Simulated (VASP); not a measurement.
# TePb2S (P1) in VASP: a series of runs

Runs on TePb2S. Level: PBEsol. Tasks: single point.

Program: VASP 6.6.1. These are calculated values, not measurements. Logs are shortened: lines on timing, memory, paths and dates and some standing lists are left out, and cuts for length are marked.

## (1) The cell of the first run

The typed cell holds 4 atoms: a = 7.700 Å, b = 7.700 Å, c = 7.700 Å, α = 33.54°, β = 33.54°, γ = 33.54°.

## (2) Single point, PBEsol

File INCAR:

```
  ALGO = Normal
  EDIFF = 1E-6
  ENCUT = 500
  GGA = PS
  GGA_COMPAT = F
  ISIF = 2
  ISMEAR = 0
  LASPH = T
  LCHARG = T
  LELF = T
  LREAL = F
  LVHAR = T
  LWAVE = F
  NBANDS = 28
  NELM = 120
  PREC = Accurate
  SIGMA = 0.01
```

File KPOINTS:

```
k-points
0
Gamma
  3 3 3
```

File POSCAR:

```
TePb2S
1.0
    2.2219760000      1.2828580000      7.2598920000
   -2.2219760000      1.2828580000      7.2598920000
    0.0000000000     -2.5657170000      7.2598920000
Te Pb S
1 2 1
Direct
    0.5018060824      0.5048274889      0.4944107535
    0.7382975067      0.7406245977      0.7470660666
    0.2615875050      0.2561209685      0.2561988994
   -0.0064450717      0.0018194870      0.0011443731
```

Potentials or basis: VASP PAW PBE potentials, release 64 (Te, Pb_d, S).

The run is started by

```console
$ cat potpaw_PBE.64/Te/POTCAR potpaw_PBE.64/Pb_d/POTCAR potpaw_PBE.64/S/POTCAR > POTCAR
$ mpirun -np 1 vasp_std > vasp.out
```

OUTCAR:

```text
EDIFF = 1E-6
   ENCUT = 500
   GGA = PS
   ISIF = 2
   ISMEAR = 0
   LASPH = T
   LREAL = F
   NELM = 120
   PREC = Accurate

 ion  position               nearest neighbor table
   1  0.502  0.505  0.494-   2 3.22   3 3.22   3 3.25   3 3.25   2 3.27   2 3.27
   2  0.738  0.741  0.747-   4 3.05   4 3.06   4 3.07   1 3.22   1 3.27   1 3.27
   3  0.262  0.256  0.256-   4 3.00   4 3.05   4 3.05   1 3.22   1 3.25   1 3.25
   4  0.994  0.002  0.001-   3 3.00   2 3.05   3 3.05   3 3.05   2 3.06   2 3.07

  LATTYP: Found a trigonal (rhomboedric) cell.
 ALAT       =     7.6999307688
 COS(alpha) =     0.8334536641

  Lattice vectors:

 A1 = (   2.2219760000,   1.2828580000,   7.2598920000)
 A2 = (  -2.2219760000,   1.2828580000,   7.2598920000)
 A3 = (   0.0000000000,  -2.5657170000,   7.2598920000)

Analysis of symmetry for initial positions (statically):
=====================================================================
 Subroutine PRICEL returns:
 Original cell was already a primitive cell.

 Routine SETGRP: Setting up the symmetry group for a
 trigonal (rhombohedral) supercell.

 Subroutine GETGRP returns: Found  1 space group operations
 (whereof  1 operations were pure point group operations)
 out of a pool of 12 trial point group operations.

The static configuration has the point symmetry C_1 .

Analysis of symmetry for dynamics (positions and initial velocities):
=====================================================================
 Subroutine PRICEL returns:
 Original cell was already a primitive cell.

 Routine SETGRP: Setting up the symmetry group for a
 trigonal (rhombohedral) supercell.

 Subroutine GETGRP returns: Found  1 space group operations
 (whereof  1 operations were pure point group operations)
 out of a pool of 12 trial point group operations.

The dynamic configuration has the point symmetry C_1 .

 Subroutine INISYM returns: Found  1 space group operations
 (whereof  1 operations are pure point group operations),
 and found     1 'primitive' translations

----------------------------------------------------------------------------------------

                                     Primitive cell

  volume of cell :     124.1651

  direct lattice vectors                    reciprocal lattice vectors
     2.221976000  1.282858000  7.259892000     0.225024933  0.129918216  0.045914371
    -2.221976000  1.282858000  7.259892000    -0.225024933  0.129918216  0.045914371
     0.000000000 -2.565717000  7.259892000     0.000000000 -0.259836433  0.045914353

  length of vectors
     7.699930769  7.699930769  7.699930881     0.263861882  0.263861882  0.263861895

  position of ions in fractional coordinates (direct lattice)
     0.501806082  0.504827489  0.494410753
     0.738297507  0.740624598  0.747066067
     0.261587505  0.256120968  0.256198899
     0.993554928  0.001819487  0.001144373

  ion indices of the primitive-cell ions
   primitive index   ion index
                 1           1
                 2           2
                 3           3
                 4           4

----------------------------------------------------------------------------------------

 KPOINTS: k-points

Automatic generation of k-mesh.
 Grid dimensions read from file:
 generate k-points for:    3    3    3

 Generating k-lattice:

  Cartesian coordinates                     Fractional coordinates (reciprocal lattice)
     0.075008311  0.043306072  0.015304790     0.333333333  0.000000000 -0.000000000
    -0.075008311  0.043306072  0.015304790     0.000000000  0.333333333 -0.000000000
     0.000000000 -0.086612144  0.015304784    -0.000000000 -0.000000000  0.333333333

  Length of vectors
     0.087953961  0.087953961  0.087953965

  Shift w.r.t. Gamma in fractional coordinates (k-lattice)
     0.000000000  0.000000000  0.000000000

 Subroutine IBZKPT returns following result:
 ===========================================

 Found     14 irreducible k-points:

 Following reciprocal coordinates:
            Coordinates               Weight
  0.000000  0.000000  0.000000      1.000000
  0.333333  0.000000  0.000000      2.000000
  0.000000  0.333333  0.000000      2.000000
 -0.000000 -0.000000  0.333333      2.000000
  0.333333  0.333333  0.000000      2.000000
 -0.333333  0.000000 -0.333333      2.000000
  0.000000  0.333333  0.333333      2.000000
 -0.333333  0.333333  0.000000      2.000000
  0.333333 -0.000000 -0.333333      2.000000
  0.000000 -0.333333  0.333333      2.000000
  0.333333  0.333333  0.333333      2.000000
 -0.333333  0.333333  0.333333      2.000000
  0.333333 -0.333333  0.333333      2.000000
  0.333333  0.333333 -0.333333      2.000000
   k-points           NKPTS =     14   k-points in BZ     NKDIM =     14   number of bands    NBANDS=     28
   number of dos      NEDOS =    301   number of ions     NIONS =      4
   total plane-waves  NPLWV = 175616
   dimension x,y,z NGX =    56 NGY =   56 NGZ =   56
   dimension x,y,z NGXF=   112 NGYF=  112 NGZF=  112
   ions per type =               1   2   1
   NGX,Y,Z   is equivalent  to a cutoff of  12.09, 12.09, 12.09 a.u.
   NGXF,Y,Z  is equivalent  to a cutoff of  24.18, 24.18, 24.18 a.u.
 SYSTEM =  unknown system
   PREC   = accura    normal or accurate (medium, high low for compatibility)
   ISTART =      0    job   : 0-new  1-cont  2-samecut
   ICHARG =      2    charge: 1-file 2-atom 10-const
   ISPIN  =      1    spin polarized calculation?
   LNONCOLLINEAR =      F non collinear calculations
   LSORBIT =      F    spin-orbit coupling
   LASPH  =      T    aspherical Exc in radial PAW
   ENCUT  =  500.0 eV  36.75 Ry    6.06 a.u.  14.04 14.04 14.04*2*pi/ulx,y,z
   NELM   =    120;   NELMIN=  2; NELMDL= -5     # of ELM steps
   EDIFF  = 0.1E-05   stopping-criterion for ELM
   LREAL  =      F    real-space projection
   EDIFFG = 0.1E-04   stopping-criterion for IOM
   NSW    =      0    number of steps for IOM
   IBRION =     -1    ionic relax: 0-MD 1-quasi-New 2-CG
   NFREE  =      0    steps in history (QN), initial steepest desc. (CG)
   ISIF   =      2    stress and relaxation
   ISYM   =      2    0-nonsym 1-usesym 2-fastsym
   POTIM  = 0.5000    time-step for ionic-motion
   TEBEG  =    0.0;   TEEND  =   0.0 temperature during run
   PSTRESS=    0.0 pullay stress
   NELECT =      40.0000    total number of electrons
   NUPDOWN=      -1.0000    fix difference up-down
   EMIN   =  10.00;   EMAX   =-10.00  energy-range for DOS
   EFERMI =   0.00;   METHOD = LEGACY
   ISMEAR =     0;   SIGMA  =   0.01  broadening in eV -4-tet -1-fermi 0-gaus
   EFERMI_NEDOS =   21; number of points for ismear=-14 and -15
   IALGO  =     38    algorithm
   IMIX   =      4    mixing-type and parameters
     AMIX     =   0.40;   BMIX     =  1.00
     AMIX_MAG =   1.60;   BMIX_MAG =  1.00
  volume/ion in A,a.u.               =      31.04       209.48
  Fermi-wavevector in a.u.,A,eV,Ry     =   1.122264  2.120771 17.136216  1.259476
  Thomas-Fermi vector in A             =   2.258923
   LORBIT       =      0    0 simple, 1 ext, 2 COOP (PROOUT), +10 PAW based schemes
   GGA     = PS    functional components
   LHFCALC =     F    Hartree Fock is set to
   AEXX    =    0.0000 exact exchange contribution
   IVDW    =     0    specifies the selected vdW correction
   LEPSILON=     F    determine dielectric tensor
   LRPA    =     F    only Hartree local field effects (RPA)
 non-spin polarized calculation
 Gauss-broadening in eV      SIGMA  =   0.01
  energy-cutoff  :      500.00
  volume of cell :      124.17
 maximum number of plane-waves:      3173
   NGX = 29   NGY = 29   NGZ = 29

 number of electron      40.0000002 magnetization

 Free energy of the ion-electron system (eV)
  ---------------------------------------------------
  ext. energy  EPLUGINS =         0.00000000
  ---------------------------------------------------
  free energy    TOTEN  =       -17.54970054 eV

  energy without entropy =      -17.54970054  energy(sigma->0) =      -17.54970054

 E-fermi :   5.1432     XC(G=0):  -9.4939

 val. band max:        5.0244638750   @ k =   0.0000   0.0000   0.0000
 cond. band min:       5.7015271510   @ k =   0.0000   0.0000   0.0000
 fundamental gap:      0.6770632760
 Fermi energy:         5.1431727388

 k-point     1 :       0.0000    0.0000    0.0000
  band No.  band energies     occupation
      1     -11.5994      2.00000
      2     -11.5990      2.00000
      3     -11.5841      2.00000
      4     -11.5824      2.00000
      5     -11.5815      2.00000
      6     -11.5623      2.00000
[... 20 lines left out ...]
     27      11.2165      0.00000
     28      11.3579      0.00000

 k-point     2 :       0.3333    0.0000    0.0000
  band No.  band energies     occupation
      1     -11.6283      2.00000
      2     -11.5900      2.00000
      3     -11.5879      2.00000
      4     -11.5847      2.00000
      5     -11.5726      2.00000
      6     -11.5708      2.00000
[... 20 lines left out ...]
     27      10.3636      0.00000
     28      11.6663      0.00000

 k-point     3 :       0.0000    0.3333    0.0000
  band No.  band energies     occupation
      1     -11.6281      2.00000
      2     -11.5910      2.00000
      3     -11.5880      2.00000
      4     -11.5849      2.00000
      5     -11.5726      2.00000
      6     -11.5699      2.00000
[... 20 lines left out ...]
     27      10.3591      0.00000
     28      11.6784      0.00000

 k-point     4 :      -0.0000   -0.0000    0.3333
  band No.  band energies     occupation
      1     -11.6279      2.00000
      2     -11.5920      2.00000
      3     -11.5879      2.00000
      4     -11.5857      2.00000
      5     -11.5716      2.00000
      6     -11.5697      2.00000
[... 268 lines left out ...]
     27       9.9903      0.00000
     28      12.5151      0.00000

 k-point    13 :       0.3333   -0.3333    0.3333
  band No.  band energies     occupation
      1     -11.6317      2.00000
      2     -11.5956      2.00000
      3     -11.5916      2.00000
      4     -11.5824      2.00000
      5     -11.5731      2.00000
      6     -11.5697      2.00000
[... 20 lines left out ...]
     27      10.0092      0.00000
     28      12.5041      0.00000

 k-point    14 :       0.3333    0.3333   -0.3333
  band No.  band energies     occupation
      1     -11.6317      2.00000
      2     -11.5969      2.00000
      3     -11.5915      2.00000
      4     -11.5824      2.00000
      5     -11.5721      2.00000
      6     -11.5696      2.00000
[... 20 lines left out ...]
     27      10.0163      0.00000
     28      12.4956      0.00000

------------------------ aborting loop because EDIFF is reached ----------------------------------------

  FORCE on cell =-STRESS in cart. coord.  units (eV):
  Direction    XX          YY          ZZ          XY          YZ          ZX
  --------------------------------------------------------------------------------------
  -------------------------------------------------------------------------------------
  Total       -1.8911461     -1.8324775     -2.4046583     -0.0204255     -0.0239153     -0.0105393
  in kB      -24.4026051    -23.6455683    -31.0287639     -0.2635626     -0.3085940     -0.1359952
  external PRESSURE =     -26.3589791 kB  Pullay stress =       0.0000000 kB

 VOLUME and BASIS-vectors are now :
 -----------------------------------------------------------------------------
  energy-cutoff  :      500.00
  volume of cell :      124.17
      direct lattice vectors                 reciprocal lattice vectors
     2.221976000  1.282858000  7.259892000     0.225024933  0.129918216  0.045914371
    -2.221976000  1.282858000  7.259892000    -0.225024933  0.129918216  0.045914371
     0.000000000 -2.565717000  7.259892000     0.000000000 -0.259836433  0.045914353

 POSITION                                       TOTAL-FORCE (eV/Angst)
 -----------------------------------------------------------------------------------
     -0.00671      0.02285     10.89742        -0.018461     -0.070012     -0.085494
     -0.00517     -0.01951     16.16043         0.025278      0.031662      0.000458
      0.01215      0.00681      5.61848        -0.011621     -0.020753      0.028721
      2.20361      1.27399      7.23462         0.004804      0.059103      0.056314
 -----------------------------------------------------------------------------------
    total drift:                               -0.000065      0.000016     -0.000296

  FREE ENERGIE OF THE ION-ELECTRON SYSTEM (eV)
  ---------------------------------------------------
  free  energy   TOTEN  =       -17.5497005409 eV

  energy  without entropy=      -17.5497005409  energy(sigma->0) =      -17.54970054
```

Run time: 1.8 min. Hardware: 1 thread of Intel Xeon 8481C, shared host; peak memory 0.42 GiB.

What came out:

```yaml
Free_energy: -17.5497 eV
Pressure: -2.6 GPa
Largest_force: 0.112 eV/Å
Band_gap_on_the_k_mesh: 0.68 eV
```

Forces on the atoms (eV/Å):
```
Te  -0.018 -0.070 -0.085
Pb   0.025  0.032  0.000
Pb  -0.012 -0.021  0.029
S    0.005  0.059  0.056
```

Levels at points of the mesh, in eV from the valence-band top:
| k point | band 18 | band 19 | band 20 | band 21 | band 22 | band 23 |
| --- | --- | --- | --- | --- | --- | --- |
| (0.00, 0.00, 0.00) | -0.65 | -0.61 | 0.00 | 0.68 | 1.65 | 1.67 |

Caveat: the k points lie up to 0.55 Å⁻¹ apart; the PAW data sets were made with another functional, which shifts forces and pressure a little; spin-orbit coupling is left out, which moves the levels of the heavy elements.

## (3) Single point, PBEsol

File INCAR:

```
PREC = Accurate ; ENCUT = 500
EDIFF = 1E-6 ; ISMEAR = 0
SIGMA = 0.01 ; LREAL = F
LASPH = T ; NELM = 120
ALGO = Normal ; ISIF = 2
LWAVE = F ; LCHARG = T
GGA = PS ; LELF = T
LVHAR = T ; NBANDS = 28
GGA_COMPAT = F
```

File KPOINTS:

```
Automatic mesh
0
Gamma
  3 3 3
```

File POSCAR:

```
TePb2S
1.0
    2.2219760000      1.2828580000      7.2598920000
   -2.2219760000      1.2828580000      7.2598920000
    0.0000000000     -2.5657170000      7.2598920000
Te Pb S
1 2 1
Direct
    0.5016186396      0.5042978028      0.4950210329
    0.7386718798      0.7407457119      0.7464744720
    0.2612230607      0.2563617106      0.2564283271
   -0.0057632242      0.0015890080      0.0010560649
```

Potentials or basis: VASP PAW PBE potentials, release 64 (Te, Pb_d, S).

The run is started by

```console
$ cat potpaw_PBE.64/Te/POTCAR potpaw_PBE.64/Pb_d/POTCAR potpaw_PBE.64/S/POTCAR > POTCAR
$ mpirun -np 1 vasp_std > vasp.out
```

Wall time 1.7 min (1 thread of Intel Xeon 8481C, shared host); peak memory 0.42 GiB.

It converged, with:

* Free energy: -17.5502 eV
* Pressure: -2.6 GPa
* Largest force: 0.100 eV/Å
* Band gap on the k mesh: 0.68 eV

Forces in eV/Å, atoms in the order of the input:
```
Te  -0.017 -0.062 -0.077
Pb   0.022  0.028  0.004
Pb  -0.010 -0.018  0.022
S    0.004  0.053  0.050
```

Stress tensor (GPa, compression positive):
```
-2.44 -0.02 -0.01
-0.02 -2.37 -0.03
-0.01 -0.03 -3.11
```

Levels at points of the mesh, in eV from the valence-band top:
```csv
k point,band 18,band 19,band 20,band 21,band 22,band 23
"(0.00, 0.00, 0.00)",-0.64,-0.61,0.00,0.68,1.66,1.67
```

Caveat: the k points lie up to 0.55 Å⁻¹ apart; the PAW data sets were made with another functional, which shifts forces and pressure a little; spin-orbit coupling is left out, which moves the levels of the heavy elements.
